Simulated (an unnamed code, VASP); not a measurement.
# Ti3AlN in two plane-wave programs, part 2 of 3

Aim: how closely do two programs agree when they are given the same cell, functional and k mesh? The cell is taken from a series of runs on this material, whose earlier steps may have relaxed, scaled, displaced or heated it; both programs get it as it stands.

VASP 6.6.1 and the unnamed code.

So far: Set-up; VASP: relaxation of cell and atoms, PBEsol, pair 1.

### 3. The unnamed code: relaxation of cell and atoms, PBEsol, pair 1

Level of this step: the unnamed code beside VASP: Kohn-Sham DFT, plane waves, PBEsol (unnamed code).

The unnamed code runs on its PAW soft_1 files.

The same cell, functional, mesh and smearing now go to the unnamed code, which takes its cutoff from its data sets.

File input.yaml:

```yaml
crystal:
  lattice:
    - [4.0857800491, 0.0, 0.0]
    - [0.0, 4.0857800491, 0.0]
    - [0.0, 0.0, 4.0857800491]
  atoms:
    - { symbol: Ti, position: [0.5, 0.0, 0.5] }
    - { symbol: Ti, position: [0.5, 0.5, 0.0] }
    - { symbol: Ti, position: [0.0, 0.5, 0.5] }
    - { symbol: Al, position: [0.0, 0.0, 0.0] }
    - { symbol: "N", position: [0.5, 0.5, 0.5] }
kpoints:
  mp_grid: { grid: [12, 12, 12] }
hamiltonian:
  xc: pbesol
  pseudopotentials: { kind: paw, paw: { folder: soft_1 }, xc_functional: pbe }
scf:
  occupations: { method: methfessel_paxton, width: 0.2 }
output:
  forces: true
  stress: true
  eigenvalues: true
relax:
  adjacent_minimum: "off"
  f_tol: 0.001
  max_steps: 60
  cell: { stress_tol: 0.01 }
```

Started as:

```bash
dft run input.yaml --threads 4 --pin off --max-ram 10240MiB --backend cpu --events-out ev --progress --plain --runs-dir out
```

Numbers of over 12 decimals in the logs are rounded to 6 here.

What it wrote:

```text
Engine: dft, aarch64-unknown-linux-gnu
Pseudopotentials: kind: paw
Pseudopotential: Ti, paw, valence charge 12, recommended cutoff 420 eV (normal), soft_1/Ti.paw
Pseudopotential: Al, paw, valence charge 3, recommended cutoff 420 eV (normal), soft_1/Al.paw
Pseudopotential: N, paw, valence charge 5, recommended cutoff 420 eV (normal), soft_1/N.paw
Functional definition: PBEsol
  exchange = pbesol_x
  correlation = pbesol_c
Crystal: 5 atoms, lattice volume = 68.206 Å³
Basis set: ecut = 420 eV, 1357 PW (Γ), exchange–correlation on 60×60×60 points (8 copies of the dense FFT grid, shifted against one another)
Bands: 27, of which v1, the nominal top of the filled ones, is band 22 counted from 1 (21 counted from 0)
Symmetry: 48 space group operations
Space group: Pm-3m (ITA 221), of the structure as read, at distance tolerance 4.1e-5 Å
k-points: 84 of 1728
Non-local potential: Ti, projectors of the file, l = 0: 3, l = 1: 2, l = 2: 3, l = 3: 1
Non-local potential: Al, projectors of the file, l = 0: 2, l = 1: 2, l = 2: 1
Non-local potential: N, projectors of the file, l = 0: 2, l = 1: 2, l = 2: 1
PAW form: soft (Blöchl's): semilocal exchange-correlation on the pseudo side does not see the compensation charge
PAW frozen core: Ti, regenerated for the run's functional, and the local potential with it (the file was generated under x = pbe(κ = 0.804, μ = 0.219515), c = pbe(β = 0.066725))
PAW frozen core: Al, regenerated for the run's functional, and the local potential with it (the file was generated under x = pbe(κ = 0.804, μ = 0.219515), c = pbe(β = 0.066725))
PAW frozen core: N, regenerated for the run's functional, and the local potential with it (the file was generated under x = pbe(κ = 0.804, μ = 0.219515), c = pbe(β = 0.066725))
PAW one-centre angular grid: Ti, 590 points (default); XC on 64 Gauss nodes
PAW one-centre angular grid: Al, 110 points (default); XC on 64 Gauss nodes
PAW one-centre angular grid: N, 110 points (default); XC on 64 Gauss nodes
Initial density: superposition of atomic densities (chi_scale 0.1, normalization cell, long waves kept (reshape's long-wave potential 0.01 eV rms))
Initial wavefunctions: pseudopotential atomic-orbital guess
Functional: x = pbesol(κ = 0.804, μ = 0.123457), c = pbesol(β = 0.046)
SCF iter   1: F=—  HF=-8330.241318 eV  |F-HF|=—  |Δ(HF+E_count)|=         —  Δρ=3.83e-2  dr2=1.03e0  ethr=3.10e-3  ⟨swp⟩=4.6  Hψ=8065  notcnv=0
preconditioner: auto → Kerker (q_TF=auto, 2.536 Å⁻¹)  [metal: Δε(μ)=0.007 eV  Ē_g=5.878 eV  σ=0.200 eV  W_gap=0.03  n_scr=18 (ndim 8)  ℏωp=20.1 eV  f_vac=0.000  D(μ)=3.66/eV (n_scr^D=32)]
SCF iter   2: F=—  HF=-8330.005127 eV  |F-HF|=—  |Δ(HF+E_count)|=   2.36e-1  S|Δr|=    0.00e0  Δρ=1.72e-2  dr2=1.83e-1  ethr=2.34e-3  ⟨swp⟩=2.0  Hψ=3591  notcnv=0  defer=1
SCF iter   3: F=—  HF=-8329.944905 eV  |F-HF|=—  |Δ(HF+E_count)|=   6.02e-2  S|Δr|=    0.00e0  Δρ=5.68e-3  dr2=2.62e-2  ethr=4.17e-4  ⟨swp⟩=2.1  Hψ=2663  notcnv=0  defer=1
SCF iter   4: F=—  HF=-8329.935445 eV  |F-HF|=—  |Δ(HF+E_count)|=   9.46e-3  S|Δr|=    0.00e0  Δρ=1.47e-3  dr2=1.92e-3  ethr=5.96e-5  ⟨swp⟩=2.0  Hψ=3027  notcnv=0  defer=1
SCF iter   5: F=—  HF=-8329.934690 eV  |F-HF|=—  |Δ(HF+E_count)|=   7.55e-4  S|Δr|=    0.00e0  Δρ=3.61e-4  dr2=1.00e-4  ethr=4.37e-6  ⟨swp⟩=2.0  Hψ=2941  notcnv=0  defer=1
SCF iter   6: F=—  HF=-8329.934654 eV  |F-HF|=—  |Δ(HF+E_count)|=   3.60e-5  S|Δr|=    0.00e0  Δρ=1.01e-4  dr2=4.97e-6  ethr=2.28e-7  ⟨swp⟩=2.0  Hψ=3078  notcnv=0  defer=1
SCF iter   7: F=—  HF=-8329.934590 eV  |F-HF|=—  |Δ(HF+E_count)|=   6.37e-5  S|Δr|=    0.00e0  Δρ=1.65e-5  dr2=2.03e-7  ethr=1.13e-8  ⟨swp⟩=2.8  Hψ=4517  notcnv=0  defer=1
SCF iter   8: F=-8329.934590 eV  HF=-8329.934590 eV  |F-HF|=1.06e-8  |Δ(HF+E_count)|=   4.20e-8  S|Δr|=    0.00e0  Δρ=3.69e-6  dr2=1.33e-8  ethr=2.27e-10  ⟨swp⟩=5.0  Hψ=8088  notcnv=0
SCF 1 converged in 8 iterations: F = -8329.934590 eV  dr2 = 1.33e-8
  greatest PAW one-centre occupation: 0.998 electrons in one spin orbital (limit 2), on the Ti atom at site 1 (counted from 0), in its partial waves of l = 0
relax step   1: F+E_penalty+E_count = -8329.93458981 eV  Δ(F+E_penalty+E_count) = +0.000e0 eV  max|allowed force component| = 3.262e-29 eV/Å  Δτ_max = 0.0000 Å  P = -0.081 GPa  Ω = 68.206 Å³  (8 SCF iters, dr2 threshold 1.00e-7 eV, accepted)
[...]
relax step   2: F+E_penalty+E_count = -8329.93462110 eV  Δ(F+E_penalty+E_count) = -3.129e-5 eV  max|allowed force component| = 1.858e-29 eV/Å  Δτ_max = 0.0000 Å  P = +0.005 GPa  Ω = 68.173 Å³  energy of the carried Pulay correction = +2.331e-5 eV  (4 SCF iters, dr2 threshold 1.63e-8 eV, accepted)
[...]
relax step   3: F+E_penalty+E_count = -8329.93461630 eV  Δ(F+E_penalty+E_count) = +4.802e-6 eV  max|allowed force component| = 2.094e-29 eV/Å  Δτ_max = 0.0000 Å  P = +0.004 GPa  Ω = 68.173 Å³  stress off target by 4.35e-3 GPa  SCF on the basis re-selected at this cell (its energy is not comparable with the rows above)  (8 SCF iters)
basis re-selected at this cell: Δ(F+E_penalty+E_count) = +4.802e-6 eV, ΔP = -0.000 GPa vs the last step (what re-selecting the basis moved, of the pressure what is left beyond the Pulay correction that the steps carried, after the strain that the cell walked since its last selection, with what the two solves' SCF thresholds leave and, on support functions, any second-order correction that the steps lacked; it is no m [...]
SCF converged after 8 iterations
Stability not checked: this state was not tested for a lower state beside it, because cold or Methfessel-Paxton smearing, or corrected tetrahedra, fill the levels in a way that the test cannot read (fill_not_monotonic; see scf.lower_state_search)
Free energy (F): -8329.934616 eV
Harris-Foulkes:  -8329.934616 eV  (|F-HF|=3.64e-12)
Internal energy: -8329.944613 eV  (E = F + TS)
E sigma→0 (E₀):  -8329.937115 eV
Entropy (-TS):   0.009996 eV (1.999 meV/atom)
Fermi energy:    13.386559 eV
--- Per-component energies (eV) ---
  E_band       = -440.585831
  E_kinetic    = 998.489735
  E_local      = -3299.867763  (includes V_loc(G=0)·N_el)
  E_nonlocal   = 232.410836
  E_hartree    = 1357.575960
  E_xc         = -444.632289
  E_vxc        = -542.808308  (∫ρ·V_xc dr)
  E_paw        = -3632.034370  (= ΣΔE_a)
  E_vpaw       = -543.962861  (= ΣTr[D̂ρ^β])
  E_aug_tail   = 0.000607  (compensation charges beyond the density's cutoff)
  E_ewald      = -3542.352720
  E_core_change = 0.465391  (= ΣΔE_core)
  E_smearing   = 0.009996  (= −TS)
  E_closure    = 0.000000  (closes the sum)
  Σ components = -8329.934616   (vs F -8329.934616, Δ=0.00e0)
--- Forces (eV/Å), atoms counted from 1 ---
  atom   1  Ti    -0.00000000    -0.00000000     0.00000000
  atom   2  Ti     0.00000000     0.00000000    -0.00000000
  atom   3  Ti    -0.00000000     0.00000000    -0.00000000
  atom   4  Al     0.00000000    -0.00000000    -0.00000000
  atom   5  N     -0.00000000    -0.00000000     0.00000000
  max |Σ_I F_I| component: 2.68e-29 eV/Å
--- Stress (GPa, compression-positive) ---
        0.004348       0.000000      -0.000000
        0.000000       0.004348       0.000000
       -0.000000       0.000000       0.004348
  P = ⅓ Tr σ = 0.0043 GPa (0.043 kbar)
--- Band table (eV; the first three rows and the last of 84) ---
  k-point 0: bands = [... 18 lower, 11.2289, 11.4945, 11.4945, 11.4945, 14.6553, 14.6553, 14.6553, 15.0386, ... 1 higher]
  k-point 1: bands = [... 18 lower, 11.2925, 11.5202, 11.5202, 11.5210, 14.4777, 14.4777, 14.6108, 14.6318, ... 1 higher]
  k-point 2: bands = [... 18 lower, 11.4773, 11.5688, 11.5688, 11.5972, 14.1793, 14.3333, 14.3333, 14.4858, ... 1 higher]
  k-point 83: bands = [... 18 lower, 11.6737, 11.6737, 12.9674, 12.9674, 12.9674, 13.6431, 13.6431, 13.6431, ... 1 higher]
--- Relaxed structure (2 steps of the walk, 2 accepted, 1 SCFs on fresh bases) ---
  F+E_penalty+E_count = -8329.93461630 eV   max|allowed force component| = 2.094e-29 eV/Å   (the final SCF, on the basis selected at the relaxed cell)
  cell:  # Å, volume = 68.1729 Å³
    - [4.085112, 0, 0]
    - [0, 4.085112, 0]
    - [0, 0, 4.085112]
  atoms:
    - { symbol: Ti, position: [0.5, 0, 0.5] }
    - { symbol: Ti, position: [0.5, 0.5, 0] }
    - { symbol: Ti, position: [0, 0.5, 0.5] }
    - { symbol: Al, position: [0, 0, 0] }
    - { symbol: N, position: [0.5, 0.5, 0.5] }
```

Elapsed: 8.1 s, on 4 threads of Arm Neoverse V1, shared host; peak memory 0.47 GiB.

### 4. Side by side

Known differences besides the potentials themselves: the cutoff is 420 eV in the unnamed code and 600 eV in VASP; the unnamed code makes its cores anew for this functional, VASP keeps those of its PBE data sets; the unnamed code adds a Pulay correction to the stress that steers its cell, VASP none. Total energies have different zeros and are not compared.

The two programs side by side:

| quantity | unnamed code | VASP | difference |
| --- | --- | --- | --- |
| volume (Å³) | 68.17 | 68.25 | -0.11 % |
| edge a after relaxation, in the typed setting (Å) | 4.085 | 4.087 | -0.04 % |

### 5. The unnamed code: relaxation of cell and atoms, PBEsol, pair 2

The relaxed volume is the usual yardstick between codes: in a stiff, nearly cubic crystal its relative difference is about their pressure difference at one cell divided by the bulk modulus. This pair takes another cell of the material, with 10 atoms against 5 for the pair before.

The cell is taken from a series of runs on this material, whose earlier steps may have relaxed, scaled, displaced or heated it; both programs get it as it stands.

input.yaml, the sections that differ from step 3:

```yaml
crystal:
  lattice:
    - [5.7243326029, 0.0, 0.0]
    - [0.0, 5.7243326029, 0.0]
    - [0.0, 0.0, 4.1488679938]
  atoms:
    - { symbol: Ti, position: [0.221265075, 0.278734925, 0.5] }
    - { symbol: Ti, position: [0.778734925, 0.721265075, 0.5] }
    - { symbol: Ti, position: [0.721265075, 0.221265075, 0.5] }
    - { symbol: Ti, position: [0.278734925, 0.778734925, 0.5] }
    - { symbol: Ti, position: [0.0, 0.0, 0.0] }
    - { symbol: Ti, position: [0.5, 0.5, 0.0] }
    - { symbol: Al, position: [0.0, 0.5, 0.0] }
    - { symbol: Al, position: [0.5, 0.0, 0.0] }
    - { symbol: "N", position: [0.0, 0.0, 0.5] }
    - { symbol: "N", position: [0.5, 0.5, 0.5] }
kpoints:
  mp_grid: { grid: [6, 6, 8] }
# hamiltonian, scf, output, relax: as in step 3
```

What it wrote:

```text
[...]
Crystal: 10 atoms, lattice volume = 135.950 Å³
Basis set: ecut = 420 eV, 2665 PW (Γ), exchange–correlation on 80×80×60 points (8 copies of the dense FFT grid, shifted against one another)
Bands: 54, of which v1, the nominal top of the filled ones, is band 44 counted from 1 (43 counted from 0)
Symmetry: 16 space group operations
[...]
k-points: 50 of 288
[...]
atoms:
    - { symbol: Ti, position: [0.221281, 0.278719, 0.5] }
    - { symbol: Ti, position: [0.778719, 0.721281, 0.5] }
    - { symbol: Ti, position: [0.721281, 0.221281, 0.5] }
    - { symbol: Ti, position: [0.278719, 0.778719, 0.5] }
    - { symbol: Ti, position: [0, 0, 0.0] }
    - { symbol: Ti, position: [0.5, 0.5, 0.0] }
    - { symbol: Al, position: [0, 0.5, 0.0] }
    - { symbol: Al, position: [0.5, 0, 0.0] }
    - { symbol: N, position: [0, 0, 0.5] }
    - { symbol: N, position: [0.5, 0.5, 0.5] }
[key lines of the parts left out:]
SCF converged after 8 iterations
Free energy (F): -16659.964150 eV
Fermi energy:    13.328870 eV
P = ⅓ Tr σ = -0.0009 GPa (-0.009 kbar)
```

Run time: 20 s. Hardware: 4 threads of Arm Neoverse V1, shared host; peak memory 0.69 GiB.

### 6. VASP: relaxation of cell and atoms, PBEsol, pair 2

The same cell, functional, mesh and smearing now go to VASP, with its own data sets.

File INCAR:

```
SYSTEM = Ti3AlN
PREC = Accurate
ENCUT = 600
EDIFF = 1E-07
NELM = 120
ISMEAR = 1
SIGMA = 0.2
LREAL = .FALSE.
ALGO = Normal
GGA = PS
NBANDS = 54
LASPH = .TRUE.
LORBIT = 11
LWAVE = .FALSE.
LCHARG = .FALSE.
ISIF = 3
IBRION = 2
NSW = 80
EDIFFG = -0.005
GGA_COMPAT = .FALSE.
NELMIN = 4
KPAR = 2
```

File POSCAR:

```
Ti3AlN
1.0
    5.7243330000      0.0000000000      0.0000000000
    0.0000000000      5.7243330000      0.0000000000
    0.0000000000      0.0000000000      4.1488680000
Ti Al N
6 2 2
Direct
    0.2212650801      0.2787348325      0.5000000000
    0.7787349199      0.7212649928      0.5000000000
    0.7212649928      0.2212650801      0.5000000000
    0.2787348325      0.7787349199      0.5000000000
    0.0000000000      0.0000000000      0.0000000000
    0.4999999127      0.4999999127      0.0000000000
    0.0000000000      0.4999999127      0.0000000000
    0.4999999127      0.0000000000      0.0000000000
    0.0000000000      0.0000000000      0.5000000000
    0.4999999127      0.4999999127      0.5000000000
```

File KPOINTS:

```
Automatic mesh
0
Gamma
6 6 8
0 0 0
```

Potentials, in the order of the species: Ti_sv, Al and N (PBE family, release 64).

Started as:

```bash
mpirun -np 2 vasp_std
```

What it wrote:

```text
[banner, memory and clock lines left out]
running    2 mpi-ranks, on    1 nodes
[...]
[... a notice as in an earlier step ...]

 LDA part: xc-table for (Slater+PW92), standard interpolation
 POSCAR, INCAR and KPOINTS ok, starting setup
[...]
entering main loop
       N       E                     dE             d eps       ncg     rms          rms(c)
DAV:   1     0.130167229550E+04    0.13017E+04   -0.46240E+04  5400   0.213E+03
DAV:   2     0.108780942728E+03   -0.11929E+04   -0.11681E+04  5400   0.642E+02
DAV:   3    -0.802756654056E+02   -0.18906E+03   -0.18499E+03  8016   0.214E+02
DAV:   4    -0.100550203113E+03   -0.20275E+02   -0.20016E+02  7712   0.661E+01
[...]
DAV:  16    -0.858850036370E+02    0.54171E-07   -0.20736E-06  7314   0.905E-03    0.126E-03
DAV:  17    -0.858850038124E+02   -0.17537E-06   -0.12614E-07  4016   0.258E-03    0.542E-04
DAV:  18    -0.858850038158E+02   -0.33870E-08   -0.43755E-08  3632   0.166E-03
   1 F= -.85885004E+02 E0= -.85888417E+02  d E =-.858850E+02
[...]
DAV:  11    -0.858849792379E+02    0.56906E-06   -0.76509E-07  5476   0.506E-03    0.107E-03
DAV:  12    -0.858849792394E+02   -0.14934E-08   -0.19128E-07  4418   0.210E-03
   2 F= -.85884979E+02 E0= -.85888396E+02  d E =0.245763E-04
 trial-energy change:    0.000025  1 .order    0.000025   -0.000386    0.000436
 step:   0.4698(harm=  0.4698)  dis= 0.00001  next Energy=   -85.885095 (dE=-0.907E-04)
[...]
N       E                     dE             d eps       ncg     rms          rms(c)
DAV:   1    -0.858865100885E+02   -0.15309E-02   -0.37754E-02  6904   0.162E+00    0.324E-01
DAV:   2    -0.858852324240E+02    0.12777E-02   -0.10810E-02  7190   0.674E-01    0.110E-01
DAV:   3    -0.858850802479E+02    0.15218E-03   -0.12010E-03  7358   0.211E-01    0.508E-02
DAV:   4    -0.858851001989E+02   -0.19951E-04   -0.89729E-04  7662   0.251E-01    0.587E-02
[...]
DAV:  10    -0.858850933167E+02   -0.31783E-06   -0.35494E-07  5056   0.286E-03    0.200E-03
DAV:  11    -0.858850939006E+02   -0.58382E-06   -0.29159E-07  4716   0.306E-03    0.586E-04
DAV:  12    -0.858850938755E+02    0.25024E-07   -0.58236E-08  3384   0.139E-03
   3 F= -.85885094E+02 E0= -.85888509E+02  d E =-.900598E-04
[...]
reached required accuracy - stopping structural energy minimisation
```

Parts of OUTCAR (step 6):

```text
  Total       -0.0099939     -0.0099939      0.0169077      0.0000000     -0.0000000      0.0000000
  in kB       -0.1176485     -0.1176485      0.1990375      0.0000000     -0.0000000      0.0000000
  external PRESSURE =      -0.0120865 kB  Pullay stress =       0.0000000 kB

 POSITION                                       TOTAL-FORCE (eV/Angst)
 -----------------------------------------------------------------------------------
      1.26705      1.59612      2.07527         0.000861     -0.000861     -0.000000
      4.45930      4.13022      2.07527        -0.000861      0.000861      0.000000
      4.13022      1.26705      2.07527         0.000861      0.000861      0.000000
      1.59612      4.45930      2.07527        -0.000861     -0.000861     -0.000000
      0.00000      0.00000      0.00000         0.000000     -0.000000      0.000000
      2.86317      2.86317      0.00000         0.000000     -0.000000      0.000000
      0.00000      2.86317      0.00000         0.000000     -0.000000      0.000000
      2.86317      0.00000      0.00000         0.000000     -0.000000      0.000000
      0.00000      0.00000      2.07527         0.000000     -0.000000      0.000000
      2.86317      2.86317      2.07527         0.000000     -0.000000      0.000000
 -----------------------------------------------------------------------------------
    total drift:                                0.000484      0.002526     -0.000002

  FREE ENERGIE OF THE ION-ELECTRON SYSTEM (eV)
  ---------------------------------------------------
  free  energy   TOTEN  =       -85.8850938755 eV

  energy  without entropy=      -85.8953389902  energy(sigma->0) =      -85.88850891

[... 1 part as in an earlier step ...]

[... 3 further parts left out ...]
[key lines of the parts left out:]
E-fermi :   9.2448
```

The run keeps the 16 symmetry operations of its start, so it cannot find a distortion of lower symmetry.

### 7. Differences

Both answers:

| quantity | unnamed code | VASP | difference |
| --- | --- | --- | --- |
| volume (Å³) | 135.95 | 136.10 | -0.11 % |
| edge a after relaxation, in the typed setting (Å) | 5.724 | 5.726 | -0.03 % |
| edge c after relaxation, in the typed setting (Å) | 4.149 | 4.151 | -0.04 % |

(Part 2 of 3 ends here.)

[Lines on the potential files, build, host, timing and source positions are cut from VASP's logs without a mark.]

[Logs are printed without paths, hosts, clocks, repeated set-up lines and the standing remarks that a program may print on its own settings, such as how far it seeks lower states.]

[Hosts, paths, dates, database ids (printed as entryN), source tags and the programs' standing remarks are cut or masked in the printed files.]

[VASP runs that did not converge can be left out without a line of their own.]
